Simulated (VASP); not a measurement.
# C on the N site in a supercell of GaN

Wanted: what C on the N site costs in GaN and how the lattice relaxes round it. The start is a cell from a database of measured crystal structures.

Main program and level: VASP 6.6.1; PBE; plane waves and PAW (Ga, N), in the first sound run; inputs show where later runs differ.

**Measured values to reproduce.**

“Vacancy defect in bulk and at (10overline10) surface of GaN: A combined first-principles theoretical and experimental analysis” (2017, arxiv:1710.05670) quotes from earlier work for GaN, wurtzite (bulk w-GaN, literature): lattice constant a (a, Expt. column of Table I) 3.189 Å; lattice constant c (c, Expt. column of Table I) 5.186 Å.

“Thermoelectric Properties of GaN with Carrier Concentration Modulation: An Experimental and Theoretical Investigation” (2020, arxiv:2008.11387) quotes from earlier work for GaN, wurtzite (bulk crystal): band gap (direct gap at Gamma, literature experimental value) 3.4 eV [Rounded literature gap quoted in passing in the theory part; sample, method and …].

The database entry behind the starting cell differs from later determinations by our own check (about 0.3 % short, ideal inner coordinate), so it need not match the best structure at ambient conditions.

### Step 1. The host crystal

Symmetry: P6_3mc, No. 186, hexagonal system. The conventional cell has a = 3.246 Å, b = 3.246 Å, c = 5.281 Å, α = 90.00°, β = 90.00°, γ = 120.00°. Ga has 4 N at 1.98 to 1.99 Å nearest. N has 4 Ga at 1.98 to 1.99 Å nearest. Farther neighbours and most contacts between anions are not listed.

Structure file:

```cif
data_structure
_symmetry_space_group_name_H-M 'P 1'
_symmetry_Int_Tables_number 1
_cell_length_a 3.2456
_cell_length_b 3.2456
_cell_length_c 5.2809
_cell_angle_alpha 90.000
_cell_angle_beta 90.000
_cell_angle_gamma 120.000
_cell_volume 48.18
loop_
_atom_site_label
_atom_site_type_symbol
_atom_site_fract_x
_atom_site_fract_y
_atom_site_fract_z
_atom_site_occupancy
Ga1 Ga 0.66667 0.33333 0.49916 1
Ga2 Ga 0.33333 0.66667 0.99916 1
N3 N 0.66667 0.33333 0.87584 1
N4 N 0.33333 0.66667 0.37584 1
```

### Step 2. Relax the host again, on a new basis

The volume changed by more than 5 %, so the plane waves of the start no longer fit; a second relaxation removes that error.

The input, INCAR:

```
SYSTEM = GaN
PREC = Accurate
ENCUT = 520
EDIFF = 1E-06
NELM = 120
ISMEAR = 0
SIGMA = 0.05
LREAL = .FALSE.
ALGO = Normal
GGA = PE
NBANDS = 14
LORBIT = 11
LWAVE = .FALSE.
LCHARG = .FALSE.
IBRION = 2
NSW = 30
ISIF = 3
EDIFFG = -0.02
POTIM = 0.4
```

The input, POSCAR:

```
GaN
1.0
    3.2456397032      0.0000000000      0.0000000000
   -1.6228198516      2.8108064344      0.0000000000
    0.0000000000      0.0000000000      5.2808724672
Ga N
2 2
Direct
    0.6666666667      0.3333333333      0.4991623126
    0.3333333333      0.6666666667      0.9991623126
    0.6666666667      0.3333333333      0.8758376874
    0.3333333333      0.6666666667      0.3758376874
```

The input, KPOINTS:

```
Automatic mesh
0
Gamma
5 5 3
0 0 0
```

The projector-augmented-wave data sets are Ga and N (PBE family, release 64).

Launch:

```bash
$ export OMP_NUM_THREADS=5
$ mpirun -np 1 vasp_std
```

Log:

```text
[banner, memory and clock lines left out]
running    1 mpi-ranks, on    1 nodes
 distrk:  each k-point on    1 cores,    1 groups
 distr:  one band on    1 cores,    1 groups
 Offloading initialized ...    1 GPUs detected
 POSCAR found type information on POSCAR GaN
 POSCAR found :  2 types and       4 ions
 LDA part: xc-table for (Slater+PW92), standard interpolation
 POSCAR, INCAR and KPOINTS ok, starting setup
 FFT: planning ... GRIDC
 FFT: planning ... GRID_SOFT
 FFT: planning ... GRID
 WAVECAR not read
 entering main loop
       N       E                     dE             d eps       ncg     rms          rms(c)
DAV:   1     0.556896393455E+02    0.55690E+02   -0.73430E+03   280   0.101E+03
DAV:   2    -0.240876341050E+02   -0.79777E+02   -0.74075E+02   394   0.200E+02
DAV:   3    -0.283047372984E+02   -0.42171E+01   -0.41954E+01   352   0.492E+01
DAV:   4    -0.283367703655E+02   -0.32033E-01   -0.32019E-01   328   0.477E+00
DAV:   5    -0.283371562141E+02   -0.38585E-03   -0.38583E-03   334   0.484E-01    0.126E+01
DAV:   6    -0.243886213380E+02    0.39485E+01   -0.11490E+01   352   0.249E+01    0.497E+00
DAV:   7    -0.243690343579E+02    0.19587E-01   -0.71676E-01   286   0.635E+00    0.295E+00
DAV:   8    -0.243216024701E+02    0.47432E-01   -0.68099E-02   334   0.235E+00    0.422E-01
DAV:   9    -0.243175640440E+02    0.40384E-02   -0.12113E-02   376   0.862E-01    0.172E-01
DAV:  10    -0.243181649822E+02   -0.60094E-03   -0.16663E-03   280   0.284E-01    0.531E-02
DAV:  11    -0.243181579041E+02    0.70781E-05   -0.47780E-05   376   0.577E-02    0.191E-02
DAV:  12    -0.243181621479E+02   -0.42438E-05   -0.13474E-05   286   0.294E-02    0.568E-03
DAV:  13    -0.243181620868E+02    0.61130E-07   -0.54688E-07   278   0.568E-03
   1 F= -.24318162E+02 E0= -.24318162E+02  d E =-.243182E+02
 curvature:   0.00 expect dE= 0.000E+00 dE for cont linesearch  0.000E+00
 trial: gam= 0.00000 g(F)=  0.576E-04 g(S)=  0.186E-03 ort = 0.000E+00 (trialstep = 0.100E+01)
 search vector abs. value=  0.244E-03
 bond charge predicted
       N       E                     dE             d eps       ncg     rms          rms(c)
DAV:   1    -0.243184719921E+02   -0.30984E-03   -0.90606E-03   280   0.797E-01    0.106E-01
DAV:   2    -0.243182360132E+02    0.23598E-03   -0.57500E-04   328   0.199E-01    0.300E-02
DAV:   3    -0.243182294998E+02    0.65134E-05   -0.50534E-05   310   0.543E-02    0.132E-02
DAV:   4    -0.243182247645E+02    0.47353E-05   -0.38875E-06   328   0.168E-02    0.479E-03
DAV:   5    -0.243182238339E+02    0.93061E-06   -0.11133E-06   152   0.843E-03
   2 F= -.24318224E+02 E0= -.24318224E+02  d E =-.617471E-04
 trial-energy change:   -0.000062  1 .order   -0.000074   -0.000244    0.000097
 step:   0.6697(harm=  0.7161)  dis= 0.00050  next Energy=   -24.318240 (dE=-0.782E-04)
 bond charge predicted
       N       E                     dE             d eps       ncg     rms          rms(c)
DAV:   1    -0.243182650615E+02   -0.40297E-04   -0.10042E-03   280   0.265E-01    0.356E-02
DAV:   2    -0.243182403921E+02    0.24669E-04   -0.64085E-05   328   0.663E-02    0.101E-02
DAV:   3    -0.243182402713E+02    0.12084E-06   -0.56159E-06   310   0.181E-02
   3 F= -.24318240E+02 E0= -.24318240E+02  d E =-.781845E-04
 curvature:  -0.35 expect dE=-0.823E-05 dE for cont linesearch -0.152E-06
 trial: gam= 0.05458 g(F)=  0.123E-04 g(S)=  0.113E-04 ort = 0.103E-04 (trialstep = 0.934E+00)
 search vector abs. value=  0.255E-04
 reached required accuracy - stopping structural energy minimisation
```

The job ended after 7.2 s (1 × NVIDIA H100 80GB HBM3, 81559 MiB with 1 MPI rank of AMD EPYC 7R13 (Zen 3), card shared with another run, shared host; peak memory 1.7 GiB).

Lines that name or quote the potential files are left out of all logs, and their timing lines are given in words.

OUTCAR, selected parts (step 2):

```text
ion  position               nearest neighbor table
   1  0.667  0.333  0.499-   4 1.98   4 1.98   4 1.98   3 1.99   2 3.24   2 3.24   2 3.24   2 3.24
                             2 3.24   2 3.24
   2  0.333  0.667  0.999-   3 1.98   3 1.98   3 1.98   4 1.99   1 3.24   1 3.24   1 3.24   1 3.24
                             1 3.24   1 3.24
   3  0.667  0.333  0.876-   2 1.98   2 1.98   2 1.98   1 1.99
   4  0.333  0.667  0.376-   1 1.98   1 1.98   1 1.98   2 1.99

  LATTYP: Found a hexagonal cell.
 ALAT       =     3.2456397032
 C/A-ratio  =     1.6270667573

 Subroutine GETGRP returns: Found 12 space group operations
 (whereof  6 operations were pure point group operations)

The static configuration has the point symmetry C_3v.
 The point group associated with its full space group is C_6v.

 Found     10 irreducible k-points:

   k-points           NKPTS =     10   k-points in BZ     NKDIM =     10   number of bands    NBANDS=     14

   dimension x,y,z NGX =    24 NGY =   24 NGZ =   40
   dimension x,y,z NGXF=    48 NGYF=   48 NGZF=   80

   ENCUT  =  520.0 eV  38.22 Ry    6.18 a.u.   6.03  6.03  9.82*2*pi/ulx,y,z

   NELECT =      16.0000    total number of electrons

 k-points in reciprocal lattice and weights: Automatic mesh
   0.00000000  0.00000000  0.00000000       0.013
   0.20000000  0.00000000  0.00000000       0.080
   0.40000000  0.00000000  0.00000000       0.080
   0.20000000  0.20000000  0.00000000       0.080
   0.40000000  0.20000000  0.00000000       0.080
   0.00000000  0.00000000  0.33333333       0.027
   0.20000000  0.00000000  0.33333333       0.160
   0.40000000  0.00000000  0.33333333       0.160
   0.20000000  0.20000000  0.33333333       0.160
   0.40000000  0.20000000  0.33333333       0.160

 average (electrostatic) potential at core
       1 -13.3725       2 -13.3725       3 -64.6880       4 -64.6880

 E-fermi :   2.8072

 k-point     1 :       0.0000    0.0000    0.0000
  band No.  band energies     occupation
    ...
      4       1.5800      2.00000
      5       1.5800      2.00000
      6       2.5129      2.00000
      7       2.5372      2.00000
      8       2.5372      2.00000
      9       4.1579      0.00000
     10       6.5136      0.00000
     11      11.4820      0.00000
     12      12.2014      0.00000
     13      12.2014      0.00000
    ...

 k-point     2 :       0.2000    0.0000    0.0000
  band No.  band energies     occupation
    ...
      4      -0.5517      2.00000
      5       0.3244      2.00000
      6       0.9502      2.00000
      7       2.1257      2.00000
      8       2.2262      2.00000
      9       6.0844      0.00000
     10       8.0449      0.00000
     11      10.1857      0.00000
     12      11.1003      0.00000
     13      12.4822      0.00000
    ...

 k-point     3 :       0.4000    0.0000    0.0000
  band No.  band energies     occupation
    ...
      4      -2.2440      2.00000
      5      -1.6058      2.00000
      6       0.1466      2.00000
      7       0.9131      2.00000
      8       1.7100      2.00000
      9       7.4359      0.00000
     10       7.8923      0.00000
     11       8.7752      0.00000
     12      10.7073      0.00000
     13      12.5874      0.00000
    ...

  Total        0.0024611      0.0024611     -0.0341172      0.0000000     -0.0000000      0.0000000
  in kB        0.0817204      0.0817204     -1.1328682      0.0000000     -0.0000000      0.0000000
  external PRESSURE =      -0.3231425 kB  Pullay stress =       0.0000000 kB

  energy-cutoff  :      520.00
  volume of cell :       48.25
      direct lattice vectors                 reciprocal lattice vectors
     3.247483713  0.000000000  0.000000000     0.307930721  0.177783884 -0.000000000
    -1.623741857  2.812403394 -0.000000000    -0.000000000  0.355567769  0.000000000
     0.000000000 -0.000000000  5.282994026    -0.000000000 -0.000000000  0.189286604

 POSITION                                       TOTAL-FORCE (eV/Angst)
 -----------------------------------------------------------------------------------
      1.62374      0.93747      2.63657        -0.000000      0.000000     -0.008919
     -0.00000      1.87494      5.27807        -0.000000      0.000000     -0.008919
      1.62374      0.93747      4.62754         0.000000     -0.000000      0.008919
     -0.00000      1.87494      1.98605         0.000000     -0.000000      0.008919
 -----------------------------------------------------------------------------------
    total drift:                               -0.000000      0.000000     -0.000143

  FREE ENERGIE OF THE ION-ELECTRON SYSTEM (eV)
  ---------------------------------------------------
  free  energy   TOTEN  =       -24.3182402713 eV

  energy  without entropy=      -24.3182402713  energy(sigma->0) =      -24.31824027

 reached required accuracy - stopping structural energy minimisation

 total charge
# of ion       s       p       d       tot
------------------------------------------
    1        0.997   1.337   0.352   2.686
    2        0.997   1.337   0.352   2.686
    3        1.227   2.479   0.000   3.706
    4        1.227   2.479   0.000   3.706
--------------------------------------------------
tot          4.448   7.632   0.705  12.785

[... 3 further parts left out ...]
```

The gap is read on the k-mesh alone, so it is an upper bound where the band edges lie off the mesh. The data set Ga keeps the semicore shell frozen, which is cheaper and a little less accurate. The run keeps the 12 symmetry operations of its start, so it cannot find a distortion of lower symmetry.

Little changed from the start: no atom moved by 0.005 Å and no cell edge by 0.1 %.

A gap read on the k-mesh alone can miss the band edges.

This step gave:

```yaml
electronic_cycles: 21
electrons: 16
free_energy_toten: -24.32 eV
fermi_energy: 2.807 eV
labelled_metallic_from_the_levels_on_this_mesh: no
gap_on_the_k_mesh: 1.621 eV
least_direct_gap_on_the_k_mesh: 1.621 eV
```

The run ended after 3 ionic steps, 0.000 eV below its first step, once forces and stress met EDIFFG = -0.02.

(Continued in part 2 of 17.)

[Lines on the potential files, build, host, timing and source positions are cut from VASP's logs without a mark.]

[Logs are printed without paths, hosts, clocks, repeated set-up lines and the standing remarks that a program may print on its own settings, such as how far it seeks lower states.]

[Hosts, paths, dates, database ids (printed as entryN), source tags and the programs' standing remarks are cut or masked in the printed files.]

[In band tables of VASP the shares of atoms and orbitals are scaled to a sum of 1 inside the atoms' spheres.]

[Runs that stopped without an error message from VASP are left out.]
